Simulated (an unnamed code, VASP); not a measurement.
# CdTe: VASP beside the unnamed code

Aim: how closely do two programs agree when they are given the same cell, functional and k mesh? The cell comes out of the VASP series on this material, whose earlier steps may have relaxed, scaled or displaced it; both programs get it as it stands.

Method: plane waves, with VASP 6.6.1 beside it; relaxation of cell and atoms at PBEsol with D3(BJ), in the unnamed code.

### Step 1. Starting point

The structure is cubic, space group F-43m (No. 216). Conventional cell: a = 6.417 Å, b = 6.417 Å, c = 6.417 Å, α = 90.00°, β = 90.00°, γ = 90.00°. Nearest to Te lie 4 Cd at 2.78 Å. Nearest to Cd lie 4 Te at 2.78 Å. Farther neighbours and most contacts between anions are not listed.

### Step 2. The unnamed code: relaxation of cell and atoms, PBEsol with D3(BJ)

The unnamed code runs on its default PAW (the set named soft_2) files.

The relaxed volume is the usual yardstick between codes: its relative difference is about their pressure difference at one cell divided by the bulk modulus.

input.yaml

```yaml
crystal:
  lattice:
    - [0.0, 3.2083448754, 3.2083448754]
    - [3.2083448754, 0.0, 3.2083448754]
    - [3.2083448754, 3.2083448754, 0.0]
  atoms:
    - { symbol: Te, position: [0.75, 0.75, 0.75] }
    - { symbol: Cd, position: [0.0, 0.0, 0.0] }
hamiltonian:
  xc: pbesol
  pseudopotentials: { kind: paw }
  dispersion: d3bj
kpoints:
  mp_grid: { grid: [6, 6, 6] }
scf:
  occupations: { method: gaussian, width: 0.03 }
relax:
  f_tol: 0.01
  max_steps: 60
  cell: { stress_tol: 0.05 }
output:
  forces: true
  stress: true
  write_density: true
  write_potential: true
  elf: true
  volumetric_format: npy
```

The run is started by

```console
> dft run input.yaml --threads 4 --pin off --max-ram 9216MiB --backend cpu --events-out ev --progress --plain --runs-dir out
```

Numbers of over 12 decimals in the logs are rounded to 6 here.

Log:

```text
Engine: dft, x86_64-unknown-linux-gnu
Pseudopotentials: kind: paw
Pseudopotential: Te, paw, valence charge 16, recommended cutoff 420 eV (normal), Te.paw
Pseudopotential: Cd, paw, valence charge 20, recommended cutoff 420 eV (normal), Cd.paw
Functional definition: PBEsol
  exchange = pbesol_x
  correlation = pbesol_c
Crystal: 2 atoms, lattice volume = 66.050 Å³
Basis set: ecut = 420 eV, 1243 PW (Γ), exchange–correlation on 64×64×64 points (8 copies of the dense FFT grid, shifted against one another)
Bands: 22, of which v1, the nominal top of the filled ones, is band 18 counted from 1 (17 counted from 0)
Symmetry: 24 space group operations
Space group: F-43m (ITA 216), of the structure as read, at distance tolerance 4.0e-5 Å
k-points: 16 of 216 (time reversal used)
Non-local potential: Te, projectors of the file, l = 0: 2, l = 1: 2, l = 2: 2, l = 3: 2
Non-local potential: Cd, projectors of the file, l = 0: 3, l = 1: 2, l = 2: 2, l = 3: 1
PAW form: soft (Blöchl's): semilocal exchange-correlation on the pseudo side does not see the compensation charge
PAW frozen core: Te, regenerated for the run's functional, and the local potential with it (the file was generated under x = pbe(κ = 0.804, μ = 0.219515), c = pbe(β = 0.066725))
PAW frozen core: Cd, regenerated for the run's functional, and the local potential with it (the file was generated under x = pbe(κ = 0.804, μ = 0.219515), c = pbe(β = 0.066725))
PAW one-centre angular grid: Te, 590 points (default); XC on 64 Gauss nodes
PAW one-centre angular grid: Cd, 590 points (default); XC on 64 Gauss nodes
Initial density: superposition of atomic densities (neutral atoms: chi_scale 0, normalization atom), corrected by the library's trained network
Initial wavefunctions: pseudopotential atomic-orbital guess
Functional: x = pbesol(κ = 0.804, μ = 0.123457), c = pbesol(β = 0.046)
SCF iter   1: F=—  HF=-15087.021781 eV  |F-HF|=—  |Δ(HF+E_count)|=         —  Δρ=3.80e-3  dr2=1.20e-2  ethr=1.77e-3  ⟨swp⟩=6.3  Hψ=1681  notcnv=0
preconditioner: auto → none  [insulator: Δε(μ)=0.721 eV  Ē_g=11.417 eV  σ=0.030 eV  W_gap=1.00  n_scr=14 (ndim 8)  ℏωp=19.4 eV  f_vac=0.179  D(μ)=0.00/eV (n_scr^D=0)  ε∞_Penn≈3.9]
SCF iter   2: F=—  HF=-15087.017880 eV  |F-HF|=—  |Δ(HF+E_count)|=   3.90e-3  Δρ=9.05e-4  dr2=3.02e-4  ethr=3.33e-5  ⟨swp⟩=2.8  Hψ=800  notcnv=0
SCF iter   3: F=—  HF=-15087.018043 eV  |F-HF|=—  |Δ(HF+E_count)|=   1.63e-4  Δρ=4.24e-4  dr2=7.59e-5  ethr=8.40e-7  ⟨swp⟩=2.0  Hψ=466  notcnv=0
SCF iter   4: F=—  HF=-15087.018092 eV  |F-HF|=—  |Δ(HF+E_count)|=   4.91e-5  Δρ=1.92e-4  dr2=2.51e-5  ethr=2.11e-7  ⟨swp⟩=2.5  Hψ=555  notcnv=0
SCF iter   5: F=—  HF=-15087.018087 eV  |F-HF|=—  |Δ(HF+E_count)|=   5.07e-6  Δρ=2.20e-5  dr2=1.90e-7  ethr=6.96e-8  ⟨swp⟩=2.0  Hψ=481  notcnv=0
SCF iter   6: F=-15087.018087 eV  HF=-15087.018087 eV  |F-HF|=1.49e-8  |Δ(HF+E_count)|=   2.45e-7  Δρ=6.06e-6  dr2=1.42e-8  ethr=2.78e-10  ⟨swp⟩=8.9  Hψ=2293  notcnv=0
SCF 1 converged in 6 iterations: F = -15087.018087 eV  dr2 = 1.42e-8
  greatest PAW one-centre occupation: 1.000 electrons in one spin orbital (limit 2), on the Cd atom at site 1 (counted from 0), in its partial waves of l = 0
relax step   1: F+E_penalty+E_count = -15087.01808743 eV  Δ(F+E_penalty+E_count) = +0.000e0 eV  max|allowed force component| = 8.211e-17 eV/Å  Δτ_max = 0.0000 Å  P = -0.145 GPa  Ω = 66.050 Å³  (6 SCF iters, dr2 threshold 1.00e-7 eV, accepted)
[...]
relax step   2: F+E_penalty+E_count = -15087.01821032 eV  Δ(F+E_penalty+E_count) = -1.229e-4 eV  max|allowed force component| = 2.139e-17 eV/Å  Δτ_max = 0.0000 Å  P = +0.090 GPa  Ω = 65.713 Å³  energy of the carried Pulay correction = +6.344e-5 eV  (4 SCF iters, dr2 threshold 5.29e-8 eV, accepted)
[...]
relax step   3: F+E_penalty+E_count = -15087.01822191 eV  Δ(F+E_penalty+E_count) = -1.159e-5 eV  max|allowed force component| = 3.643e-17 eV/Å  Δτ_max = 0.0000 Å  P = -0.001 GPa  Ω = 65.841 Å³  energy of the carried Pulay correction = +3.921e-5 eV  (4 SCF iters, dr2 threshold 2.03e-8 eV, accepted)
[...]
relax step   4: F+E_penalty+E_count = -15087.01816421 eV  Δ(F+E_penalty+E_count) = +5.770e-5 eV  max|allowed force component| = 3.932e-17 eV/Å  Δτ_max = 0.0000 Å  P = -0.000 GPa  Ω = 65.841 Å³  stress off target by 1.96e-4 GPa  SCF on the basis re-selected at this cell (its energy is not comparable with the rows above)  (5 SCF iters)
basis re-selected at this cell: Δ(F+E_penalty+E_count) = +5.770e-5 eV, ΔP = +0.000 GPa vs the last step (what re-selecting the basis moved, of the pressure what is left beyond the Pulay correction that the steps carried, after the strain that the cell walked since its last selection, with what the two solves' SCF thresholds leave and, on support functions, any second-order correction that the steps lacked; it is no m [...]
SCF converged after 5 iterations
Free energy (F): -15087.018164 eV
Harris-Foulkes:  -15087.018164 eV  (|F-HF|=7.28e-12)
Internal energy: -15087.018164 eV  (E = F + TS)
E sigma→0 (E₀):  -15087.018164 eV
Fermi energy:    8.179944 eV
--- Per-component energies (eV) ---
  E_band       = -779.715755
  E_kinetic    = 686.539439
  E_local      = -5350.185575  (includes V_loc(G=0)·N_el)
  E_nonlocal   = -271.219643
  E_hartree    = 2700.505254
  E_xc         = -299.075821
  E_vxc        = -325.576527  (∫ρ·V_xc dr)
  E_paw        = -8598.814412  (= ΣΔE_a)
  E_vpaw       = -920.283726  (= ΣTr[D̂ρ^β])
  E_aug_tail   = -0.000208  (compensation charges beyond the density's cutoff)
  E_ewald      = -3954.790363
  E_disp       = -0.693609  (pairwise vdW)
  E_core_change = 0.716775  (= ΣΔE_core)
  E_smearing   = -0.000000  (= −TS)
  E_closure    = 0.000000  (closes the sum)
  Σ components = -15087.018164   (vs F -15087.018164, Δ=0.00e0)
--- Forces (eV/Å), atoms counted from 1 ---
  atom   1  Te    -0.00000000    -0.00000000    -0.00000000
  atom   2  Cd     0.00000000     0.00000000     0.00000000
  max |Σ_I F_I| component: 5.09e-17 eV/Å
--- Stress (GPa, compression-positive) ---
       -0.000196       0.000000      -0.000000
        0.000000      -0.000196       0.000000
       -0.000000       0.000000      -0.000196
  P = ⅓ Tr σ = -0.0002 GPa (-0.002 kbar)
--- Band table (eV; the first three rows and the last of 16) ---
  k-point 0: bands = [... 14 lower, -0.2806, 7.8015, 7.8015, 7.8015, 8.5571, 12.3424, 12.3424, 12.3424]
  k-point 1: bands = [... 14 lower, -0.2821, 5.9878, 7.5549, 7.5549, 9.6565, 12.4653, 12.6980, 12.6980]
  k-point 2: bands = [... 14 lower, -0.1895, 4.0494, 7.1462, 7.1462, 9.6859, 12.9843, 12.9843, 14.0348]
  k-point 15: bands = [... 14 lower, 0.3102, 3.3863, 5.4356, 5.5172, 11.4646, 11.5209, 14.4809, 14.7576]
--- Relaxed structure (3 steps of the walk, 3 accepted, 1 SCFs on fresh bases) ---
  F+E_penalty+E_count = -15087.01816421 eV   max|allowed force component| = 3.932e-17 eV/Å   (the final SCF, on the basis selected at the relaxed cell)
  cell:  # Å, volume = 65.8414 Å³
    - [0, 3.204963, 3.204963]
    - [3.204963, 0, 3.204963]
    - [3.204963, 3.204963, 0]
  atoms:
    - { symbol: Te, position: [0.75, 0.75, 0.75] }
    - { symbol: Cd, position: [0, 0, 0] }
```

It took 2.2 s on 4 threads of Intel Xeon Platinum 8559C (Emerald Rapids), shared host; peak memory 0.45 GiB; 7.3 s of CPU time.

### Step 3. VASP: relaxation of cell and atoms, PBEsol with D3(BJ)

The same cell, functional, mesh and smearing now go to VASP, with its own data sets and cutoff.

Lines of VASP's logs that name or quote its potential files are left out.

INCAR

```
SYSTEM = CdTe
PREC = Accurate
ENCUT = 450
EDIFF = 1E-06
NELM = 100
ISMEAR = 0
SIGMA = 0.03
LREAL = .FALSE.
ALGO = Normal
GGA = PS
IVDW = 12
NBANDS = 15
LORBIT = 11
LWAVE = .FALSE.
LCHARG = .FALSE.
KPAR = 4
IBRION = 2
NSW = 50
ISIF = 3
EDIFFG = -0.004
```

POSCAR

```
CdTe
1.0
    0.0000000000      3.2083448754      3.2083448754
    3.2083448754      0.0000000000      3.2083448754
    3.2083448754      3.2083448754      0.0000000000
Te Cd
1 1
Direct
    0.7500000000      0.7500000000      0.7500000000
    0.0000000000      0.0000000000      0.0000000000
```

KPOINTS

```
Automatic mesh
0
Gamma
6 6 6
0 0 0
```

The projector-augmented-wave data sets are Te and Cd (PBE family, release 64).

The run is started by

```console
> mpirun -np 4 vasp_std
```

Log:

```text
[banner, memory and clock lines left out]
running    4 mpi-ranks, on    1 nodes
 distrk:  each k-point on    1 cores,    4 groups
 distr:  one band on    1 cores,    1 groups

 POSCAR found type information on POSCAR TeCd
 POSCAR found :  2 types and       2 ions
|                                                                             |
|               ----> ADVICE to this user running VASP <----                  |
|                                                                             |
|     You enforced a specific xc type in the INCAR file but a different       |
|     [... a line on the potential file left out ...]
|     I HOPE YOU KNOW WHAT YOU ARE DOING!                                     |
|                                                                             |

 LDA part: xc-table for (Slater+PW92), standard interpolation
 POSCAR, INCAR and KPOINTS ok, starting setup
 FFT: planning ... GRIDC
 FFT: planning ... GRID_SOFT
 FFT: planning ... GRID
 WAVECAR not read
 entering main loop
       N       E                     dE             d eps       ncg     rms          rms(c)
DAV:   1     0.932427912162E+02    0.93243E+02   -0.78004E+03   480   0.935E+02
DAV:   2    -0.234474617697E+01   -0.95588E+02   -0.91684E+02   543   0.239E+02
DAV:   3    -0.569695494735E+01   -0.33522E+01   -0.33473E+01   592   0.473E+01
DAV:   4    -0.572751410186E+01   -0.30559E-01   -0.30558E-01   713   0.380E+00
DAV:   5    -0.572758242099E+01   -0.68319E-04   -0.68319E-04   613   0.172E-01    0.581E+00
DAV:   6    -0.548881088605E+01    0.23877E+00   -0.46149E-01   536   0.910E+00    0.479E+00
DAV:   7    -0.547036429139E+01    0.18447E-01   -0.10885E-01   578   0.230E+00    0.190E+00
DAV:   8    -0.546944480790E+01    0.91948E-03   -0.10593E-02   543   0.126E+00    0.529E-01
DAV:   9    -0.546941899679E+01    0.25811E-04   -0.75339E-04   564   0.311E-01    0.129E-01
DAV:  10    -0.546944667875E+01   -0.27682E-04   -0.10758E-04   571   0.997E-02    0.571E-02
DAV:  11    -0.546946985335E+01   -0.23175E-04   -0.49012E-05   544   0.456E-02    0.405E-02
DAV:  12    -0.546946763261E+01    0.22207E-05   -0.44043E-06   543   0.158E-02    0.207E-02
DAV:  13    -0.546946748063E+01    0.15198E-06   -0.47788E-07   352   0.380E-03
   1 F= -.61606863E+01 E0= -.61606863E+01  d E =-.616069E+01
 curvature:   0.00 expect dE= 0.000E+00 dE for cont linesearch  0.000E+00
 trial: gam= 0.00000 g(F)=  0.104E-46 g(S)=  0.255E-04 ort = 0.000E+00 (trialstep = 0.100E+01)
 search vector abs. value=  0.255E-04
 bond charge predicted
       N       E                     dE             d eps       ncg     rms          rms(c)
DAV:   1    -0.546884858388E+01    0.61905E-03   -0.59872E-03   550   0.921E-01    0.131E-01
DAV:   2    -0.546856592916E+01    0.28265E-03   -0.69669E-04   536   0.389E-01    0.425E-02
DAV:   3    -0.546853809467E+01    0.27834E-04   -0.60857E-05   543   0.791E-02    0.351E-02
DAV:   4    -0.546853531759E+01    0.27771E-05   -0.76723E-06   529   0.206E-02    0.545E-03
DAV:   5    -0.546853540915E+01   -0.91557E-07   -0.72647E-07   268   0.111E-02
   2 F= -.61606953E+01 E0= -.61606953E+01  d E =-.905783E-05
 trial-energy change:   -0.000009  1 .order   -0.000007   -0.000026    0.000011
 step:   0.6941(harm=  0.6941)  dis= 0.00000  next Energy=    -6.160695 (dE=-0.886E-05)
 bond charge predicted
       N       E                     dE             d eps       ncg     rms          rms(c)
DAV:   1    -0.546885367171E+01   -0.31835E-03   -0.54944E-04   550   0.280E-01    0.392E-02
DAV:   2    -0.546882847527E+01    0.25196E-04   -0.64171E-05   536   0.118E-01    0.135E-02
DAV:   3    -0.546882562573E+01    0.28495E-05   -0.54813E-06   487   0.240E-02    0.111E-02
DAV:   4    -0.546882469967E+01    0.92606E-06   -0.67575E-07   261   0.620E-03
   3 F= -.61606966E+01 E0= -.61606966E+01  d E =-.103306E-04
 curvature:  -0.35 expect dE=-0.168E-06 dE for cont linesearch -0.168E-06
 trial: gam= 0.00000 g(F)=  0.730E-45 g(S)=  0.484E-06 ort =-0.351E-05 (trialstep = 0.939E+00)
 search vector abs. value=  0.484E-06
 reached required accuracy - stopping structural energy minimisation
```

Parts of OUTCAR (step 3):

```text
ion  position               nearest neighbor table
   1  0.750  0.750  0.750-   2 2.78   2 2.78   2 2.78   2 2.78
   2  0.000  0.000  0.000-   1 2.78   1 2.78   1 2.78   1 2.78

  LATTYP: Found a face centered cubic cell.
 ALAT       =     6.4166897508

 Subroutine GETGRP returns: Found 24 space group operations
 (whereof 24 operations were pure point group operations)

The static configuration has the point symmetry T_d .

 Found     16 irreducible k-points:

   k-points           NKPTS =     16   k-points in BZ     NKDIM =     16   number of bands    NBANDS=     15

   dimension x,y,z NGX =    32 NGY =   32 NGZ =   32
   dimension x,y,z NGXF=    64 NGYF=   64 NGZF=   64

   ENCUT  =  450.0 eV  33.07 Ry    5.75 a.u.   7.85  7.85  7.85*2*pi/ulx,y,z

   NELECT =      18.0000    total number of electrons

 k-points in reciprocal lattice and weights: Automatic mesh
   0.00000000  0.00000000  0.00000000       0.005
   0.16666667  0.00000000  0.00000000       0.037
   0.33333333  0.00000000  0.00000000       0.037
   0.50000000  0.00000000  0.00000000       0.019
   0.16666667  0.16666667  0.00000000       0.028
   0.33333333  0.16666667  0.00000000       0.111
   0.50000000  0.16666667  0.00000000       0.111
  -0.33333333  0.16666667  0.00000000       0.111
  -0.16666667  0.16666667  0.00000000       0.056
[...]
-0.33333333  0.33333333  0.16666667       0.111
  -0.33333333  0.50000000  0.16666667       0.056

 Edisp (eV)   -0.69216

 average (electrostatic) potential at core
       1 -91.0278       2 -38.7667

 E-fermi :   2.6481

 k-point     1 :       0.0000    0.0000    0.0000
  band No.  band energies     occupation
    ...
      5      -5.5853      2.00000
      6      -5.5853      2.00000
      7       2.5013      2.00000
      8       2.5013      2.00000
      9       2.5013      2.00000
     10       3.2532      0.00000
     11       7.0199      0.00000
     12       7.0199      0.00000
     13       7.0199      0.00000
     14       9.8373      0.00000
    ...

 k-point     2 :       0.1667    0.0000    0.0000
  band No.  band energies     occupation
    ...
      5      -5.5866      2.00000
      6      -5.5866      2.00000
      7       0.6845      2.00000
      8       2.2545      2.00000
      9       2.2545      2.00000
     10       4.3525      0.00000
     11       7.1585      0.00000
     12       7.3752      0.00000
     13       7.3752      0.00000
     14      10.8318      0.00000
    ...

 k-point     3 :       0.3333    0.0000    0.0000
  band No.  band energies     occupation
    ...
      5      -5.5824      2.00000
      6      -5.4928      2.00000
      7      -1.2524      2.00000
      8       1.8460      2.00000
      9       1.8460      2.00000
     10       4.3776      0.00000
     11       7.6590      0.00000
     12       7.6590      0.00000
     13       8.7445      0.00000
     14      10.4293      0.00000
    ...

 Edisp (eV)   -0.69187

  Total       0.00258     0.00258     0.00258     0.00000     0.00000    -0.00000
  in kB       0.06276     0.06276     0.06276     0.00000     0.00000    -0.00000
  external pressure =        0.06 kB  Pullay stress =        0.00 kB

  energy-cutoff  :      450.00
  volume of cell :       65.99
      direct lattice vectors                 reciprocal lattice vectors
    -0.000000000  3.207335861  3.207335861    -0.155892623  0.155892623  0.155892623
     3.207335861  0.000000000  3.207335861     0.155892623 -0.155892623  0.155892623
     3.207335861  3.207335861  0.000000000     0.155892623  0.155892623 -0.155892623

 POSITION                                       TOTAL-FORCE (eV/Angst)
 -----------------------------------------------------------------------------------
      4.81100      4.81100      4.81100         0.000000      0.000000      0.000000
      0.00000      0.00000      0.00000        -0.000000     -0.000000     -0.000000
 -----------------------------------------------------------------------------------
    total drift:                                0.000001      0.000001      0.000000

  FREE ENERGIE OF THE ION-ELECTRON SYSTEM (eV)
  ---------------------------------------------------
  free  energy   TOTEN  =        -6.1606966074 eV

  energy  without entropy=       -6.1606966074  energy(sigma->0) =       -6.16069661

 reached required accuracy - stopping structural energy minimisation

 total charge
# of ion       s       p       d       tot
------------------------------------------
    1        1.350   2.063   0.024   3.437
    2        0.478   0.338   9.527  10.343
--------------------------------------------------
tot          1.828   2.402   9.550  13.780

[... 3 further parts left out ...]
```

CONTCAR:

```
CdTe
   1.00000000000000
    -0.0000000000000000    3.2073358614166825    3.2073358614166825
     3.2073358614166825    0.0000000000000000    3.2073358614166825
     3.2073358614166825    3.2073358614166825    0.0000000000000000
  Te              Cd
     1     1
Direct
     0.7500000000000000    0.7500000000000000    0.7500000000000000
     0.0000000000000000    0.0000000000000000    0.0000000000000000
```

### Step 4. Differences

Known differences besides the PAW data sets themselves: both relaxations stop at a tolerance, which leaves soft axes loose, and VASP keeps its plane-wave basis; the data sets hold 36 valence electrons in the unnamed code (default PAW (the set named soft_2) files) and 18 in VASP; the cutoff is 420 eV in the unnamed code and 450 eV in VASP; the unnamed code makes its cores anew for this functional, VASP keeps those of its PBE data sets; VASP leaves aspherical gradient terms in its spheres out (LASPH is not set), the unnamed code keeps them; the unnamed code adds a Pulay correction to the stress that steers its cell, VASP none. Total energies have different zeros and are not compared.

Compared:

| quantity | unnamed code | VASP | difference |
| --- | --- | --- | --- |
| volume (Å³) | 65.84 | 65.99 | -0.22 % |
| edge a after relaxation, in the typed setting (Å) | 4.532 | 4.536 | -0.07 % |

The walks stopped with 0.00 GPa left in the unnamed code and 0.01 GPa in VASP; each walk ends within a tolerance, so the volume difference is uncertain by about these residues over the bulk modulus, most in soft cells.

### Step 5. What came out

```json
{
  "difference in volume (relaxation of cell and atoms, PBEsol with D3(BJ))": "-0.22 %"
}
```

What this shows: The difference in volume is -0.22 % (relaxation of cell and atoms, PBEsol with D3(BJ)), within the 1.2 % picked in this series as the mark of a large difference, as far as the stopping tolerances let one tell. How closely two codes agree says nothing of how well the functional describes the real material.

[Lines on the potential files, build, host, timing and source positions are cut from VASP's logs without a mark.]

[Logs are printed without paths, hosts, clocks, repeated set-up lines and the standing remarks that a program may print on its own settings, such as how far it seeks lower states.]

[Hosts, paths, dates, database ids (printed as entryN), source tags and the programs' standing remarks are cut or masked in the printed files.]
